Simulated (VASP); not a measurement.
# Adsorption of I2 on the (1 1 0) face of CaF2, part 4 of 11

Does I2 stick to the (1 1 0) face of CaF2, and does it stay whole? The molecule starts over a bridge site, tilted. The start is a cell from a database of measured crystal structures.

VASP 6.6.1, plane waves and PAW; the level of theory is named at each step.

So far. Step 4 (The free molecule): The run ended after 3 ionic steps, 0.047 eV below its first step, once the forces on the free atoms met EDIFFG = -0.03. Step 4 (The free molecule): Energy at zero smearing: -48.64423 eV.

**5. Relaxing the adsorbed molecule**

This step: r2SCAN; plane waves and PAW (Ca_pv, F, I) (VASP 6.6.1).

System of this step: Ca4IF8. The cell holds 26 atoms: 8 Ca, 16 F and 2 I. Cell: a = 7.725 Å, b = 5.463 Å, c = 25.665 Å, α = 90.0°, β = 90.0°, γ = 90.0°. It derives from CaF2. I2 (tilted) over a bridge site of the (1 1 0) slab of CaF2, cut from the database cell. Vacuum lies along c.

The molecule is set on the slab as cut, not on the relaxed one, and relaxes with the free layers. ISYM = 0 lifts the symmetry, but a start on a mirror plane can still stay on it.

Contents of INCAR:

```
SYSTEM = Ca4IF8
PREC = Normal
ENCUT = 400
EDIFF = 1E-05
NELM = 120
ISMEAR = 0
SIGMA = 0.05
LREAL = Auto
ALGO = Normal
METAGGA = R2SCAN
LASPH = .TRUE.
LORBIT = 11
LWAVE = .FALSE.
LCHARG = .FALSE.
NCORE = 4
IBRION = 2
NSW = 70
ISIF = 2
EDIFFG = -0.05
POTIM = 0.4
MAXMIX = 40
IDIPOL = 3
LDIPOL = .TRUE.
DIPOL = 0.5 0.5 0.424
ISYM = 0
```

Contents of POSCAR:

```
Ca4IF8
1.0
    7.7251415845      0.0000000000      0.0000000000
    0.0000000000      5.4625000000      0.0000000000
    0.0000000000      0.0000000000     25.6649561883
Ca F I
8 16 2
Selective dynamics
Direct
    0.2500000000      0.5000000000      0.2902790900  F F F
    0.7500000000      0.5000000000      0.2902790900  F F F
    0.5000000000      0.0000000000      0.3655289900  F F F
    0.0000000000      0.0000000000      0.3655289900  F F F
    0.7500000000      0.5000000000      0.4407788900  T T T
    0.2500000000      0.5000000000      0.4407788900  T T T
    0.0000000000      0.0000000000      0.5160287900  T T T
    0.5000000000      0.0000000000      0.5160287900  T T T
    0.5000000000      0.7500000000      0.2902790900  F F F
    0.0000000000      0.7500000000      0.2902790900  F F F
    0.5000000000      0.2500000000      0.2902790900  F F F
    0.0000000000      0.2500000000      0.2902790900  F F F
    0.7500000000      0.2500000000      0.3655289900  F F F
    0.2500000000      0.2500000000      0.3655289900  F F F
    0.7500000000      0.7500000000      0.3655289900  F F F
    0.2500000000      0.7500000000      0.3655289900  F F F
    0.0000000000      0.7500000000      0.4407788900  T T T
    0.5000000000      0.7500000000      0.4407788900  T T T
    0.0000000000      0.2500000000      0.4407788900  T T T
    0.5000000000      0.2500000000      0.4407788900  T T T
    0.2500000000      0.2500000000      0.5160287900  T T T
    0.7500000000      0.2500000000      0.5160287900  T T T
    0.2500000000      0.7500000000      0.5160287900  T T T
    0.7500000000      0.7500000000      0.5160287900  T T T
    0.5047531800     -0.1357069400      0.7097209100  T T T
    0.7500000000      0.0000000000      0.6368160600  T T T
```

Contents of KPOINTS:

```
Automatic mesh
0
Gamma
2 3 1
0 0 0
```

The projector-augmented-wave data sets are Ca_pv, F and I (PBE family, release 64).

Run with:

```console
mpirun -np 4 vasp_std
```

What it wrote:

```text
[banner, memory and clock lines left out]
running    4 mpi-ranks, on    1 nodes
[...]
[... a notice as in an earlier step ...]

 LDA part: xc-table for (None), standard interpolation
 POSCAR, INCAR and KPOINTS ok, starting setup
[...]
entering main loop
       N       E                     dE             d eps       ncg     rms          rms(c)
DAV:   1     0.352055655139E+04    0.35206E+04   -0.58863E+04  1156   0.162E+03
DAV:   2     0.121201072432E+04   -0.23085E+04   -0.22263E+04   952   0.546E+02
DAV:   3    -0.647409797704E+02   -0.12768E+04   -0.12415E+04  1424   0.306E+02
DAV:   4    -0.303792077932E+03   -0.23905E+03   -0.23783E+03  1376   0.165E+02
[...]
DAV:  24    -0.252022909591E+03   -0.71192E-04   -0.27065E-05   776   0.325E-02    0.976E-03
DAV:  25    -0.252022975262E+03   -0.65670E-04   -0.22224E-05   728   0.268E-02    0.855E-03
DAV:  26    -0.252022983816E+03   -0.85545E-05   -0.71696E-06   632   0.208E-02
   1 F= -.25202298E+03 E0= -.25202298E+03  d E =-.252023E+03
[... from here on, the cycles between the ionic steps are left out ...]
   2 F= -.25225933E+03 E0= -.25225933E+03  d E =-.236343E+00
   6 F= -.25241301E+03 E0= -.25241301E+03  d E =-.689965E-01
  11 F= -.25243182E+03 E0= -.25243182E+03  d E =-.184579E-01
  16 F= -.25248701E+03 E0= -.25248701E+03  d E =-.104482E-01
  21 F= -.25258729E+03 E0= -.25258729E+03  d E =-.155929E-01
  26 F= -.25263098E+03 E0= -.25263098E+03  d E =-.118332E-01
  31 F= -.25265716E+03 E0= -.25265716E+03  d E =-.147841E-01
  36 F= -.25267270E+03 E0= -.25267270E+03  d E =-.388871E-02
  41 F= -.25269359E+03 E0= -.25269359E+03  d E =-.697393E-02
  46 F= -.25270412E+03 E0= -.25270412E+03  d E =-.459153E-02
  51 F= -.25271924E+03 E0= -.25271924E+03  d E =-.808212E-02
  56 F= -.25273050E+03 E0= -.25273050E+03  d E =-.110870E-01
  61 F= -.25274832E+03 E0= -.25274832E+03  d E =-.628494E-02
  66 F= -.25275729E+03 E0= -.25275729E+03  d E =-.751342E-02
  69 F= -.25276456E+03 E0= -.25276456E+03  d E =-.647462E-02
  70 F= -.25276543E+03 E0= -.25276543E+03  d E =-.734392E-02
[...]
```

Wall time 1.7 h (4 MPI ranks of Intel Xeon Platinum 8488C (Sapphire Rapids), shared host); peak memory 0.98 GiB.

Parts of OUTCAR (step 5):

```text
 dipolmoment           0.000000      0.000000      0.373256 electrons x Angstroem

 k-point     1 :       0.0000    0.0000    0.0000
  band No.  band energies     occupation
    ...
     91      -4.6824      2.00000
     92      -4.6573      2.00000
     93      -4.5935      2.00000
     94      -3.2994      2.00000
     95      -3.1594      2.00000
     96      -0.6664      0.00000
     97       1.2210      0.00000
     98       2.1098      0.00000
     99       2.2291      0.00000
    100       3.0017      0.00000
    ...

  Total      -28.9185946    -19.1778358    -19.9513120      0.0737999      0.4150004     -0.2337233
  in kB      -42.7808433    -28.3708112    -29.5150564      0.1091763      0.6139326     -0.3457595
  external PRESSURE =     -33.5555703 kB  Pullay stress =       0.0000000 kB

 POSITION                                       TOTAL-FORCE (eV/Angst)
 -----------------------------------------------------------------------------------
      1.93129      2.73125      7.45000         0.002799      0.027760      1.404303
      5.79386      2.73125      7.45000        -0.003263      0.003211      1.367464
      3.86257      0.00000      9.38129        -0.023551     -0.076332     -0.626867
      0.00000      0.00000      9.38129         0.033596     -0.075666     -0.655067
      5.80177      2.73705     11.35695        -0.014401     -0.031670      0.039613
      1.93530      2.68669     11.38798         0.021910      0.029938     -0.013313
      0.03599      5.40846     13.10858        -0.041280      0.042301      0.043397
      3.82982      5.40459     13.12882         0.056941     -0.016692     -0.083617
      3.86257      4.09688      7.45000         0.007317     -0.592984     -0.379874
      0.00000      4.09688      7.45000        -0.016489     -0.593693     -0.373349
      3.86257      1.36563      7.45000        -0.001189      0.592868     -0.374418
      0.00000      1.36563      7.45000        -0.006529      0.590749     -0.364197
      5.79386      1.36563      9.38129         0.012781      0.160902     -0.039931
      1.93129      1.36563      9.38129         0.023669      0.132914      0.020062
[...]
-----------------------------------------------------------------------------------
    total drift:                                0.004708      0.010484     -0.049878

  FREE ENERGIE OF THE ION-ELECTRON SYSTEM (eV)
  ---------------------------------------------------
  free  energy   TOTEN  =      -252.7654331538 eV

  energy  without entropy=     -252.7654331538  energy(sigma->0) =     -252.76543315

 vacuum level on the upper side and lower side of the slab         3.277         1.675

[... 4 parts as in an earlier step ...]

[... 10 further parts left out ...]
[key lines of the parts left out:]
E-fermi :  -2.9063
```

Step by step (22 of 70):

| step | energy less that of the first step (eV) | largest force (eV/Å) |
| --- | --- | --- |
| 1 | 0.0000 | 1.5492 |
| 4 | -0.3210 | 0.6604 |
| 8 | -0.4032 | 0.2907 |
| 11 | -0.4088 | 0.2826 |
| 14 | -0.4452 | 0.4923 |
| 17 | -0.4899 | 0.2913 |
| 21 | -0.5643 | 0.2389 |
| 24 | -0.5962 | 0.1786 |
| 27 | -0.6160 | 0.1218 |
| 31 | -0.6342 | 0.2147 |
| 34 | -0.6451 | 0.1620 |
| 37 | -0.6553 | 0.1807 |
| 40 | -0.6669 | 0.0881 |
| 44 | -0.6765 | 0.1582 |
| 47 | -0.6857 | 0.1160 |
| 50 | -0.6910 | 0.1382 |
| 54 | -0.7066 | 0.1057 |
| 57 | -0.7127 | 0.1121 |
| 60 | -0.7191 | 0.1456 |
| 63 | -0.7268 | 0.1875 |
| 67 | -0.7351 | 0.0860 |
| 70 | -0.7424 | 0.1200 |

The atoms that moved most (Å):

| atom | dx | dy | dz | length |
| --- | --- | --- | --- | --- |
| I26 | -0.479 | 1.153 | -0.512 | 1.349 |
| I25 | 0.653 | 1.010 | 0.049 | 1.204 |
| Ca7 | 0.036 | -0.054 | -0.135 | 0.150 |
| Ca8 | -0.033 | -0.058 | -0.115 | 0.133 |
| F21 | 0.002 | -0.122 | -0.020 | 0.124 |
| F24 | 0.005 | 0.095 | -0.033 | 0.100 |
| Ca6 | 0.004 | -0.045 | 0.075 | 0.088 |
| F22 | 0.069 | 0.010 | 0.042 | 0.082 |

The relaxed structure:

```
Ca F I
1.0
     7.72514    0.00000    0.00000
     0.00000    5.46250    0.00000
     0.00000    0.00000   25.66496
Ca F I
8 16 2
Direct
  0.25000 0.50000 0.29028
  0.75000 0.50000 0.29028
  0.50000 0.00000 0.36553
  0.00000 0.00000 0.36553
  0.75102 0.50106 0.44251
  0.25052 0.49184 0.44372
  0.00466 0.99011 0.51076
  0.49576 0.98940 0.51155
  0.50000 0.75000 0.29028
  0.00000 0.75000 0.29028
  0.50000 0.25000 0.29028
  0.00000 0.25000 0.29028
  0.75000 0.25000 0.36553
  0.25000 0.25000 0.36553
  0.75000 0.75000 0.36553
  0.25000 0.75000 0.36553
  0.00115 0.74288 0.44043
  0.49903 0.74117 0.43960
  0.99983 0.24319 0.44050
  0.50323 0.24236 0.44100
  0.25031 0.22762 0.51523
  0.75899 0.25177 0.51767
  0.25115 0.74968 0.51656
  0.75069 0.76733 0.51476
  0.58927 0.04919 0.71165
  0.68796 0.21102 0.61687
```

The run used up its steps with a largest force of 0.12 eV/Å at its last finished step, so it is continued.

(Continued in part 5 of 11.)

[Lines on the potential files, build, host, timing and source positions are cut from VASP's logs without a mark.]

[Logs are printed without paths, hosts, clocks, repeated set-up lines and the standing remarks that a program may print on its own settings, such as how far it seeks lower states.]

[Hosts, paths, dates, database ids (printed as entryN), source tags and the programs' standing remarks are cut or masked in the printed files.]

[Runs that stopped without an error message from VASP are left out.]

[In band tables of VASP the shares of atoms and orbitals are scaled to a sum of 1 inside the atoms' spheres.]
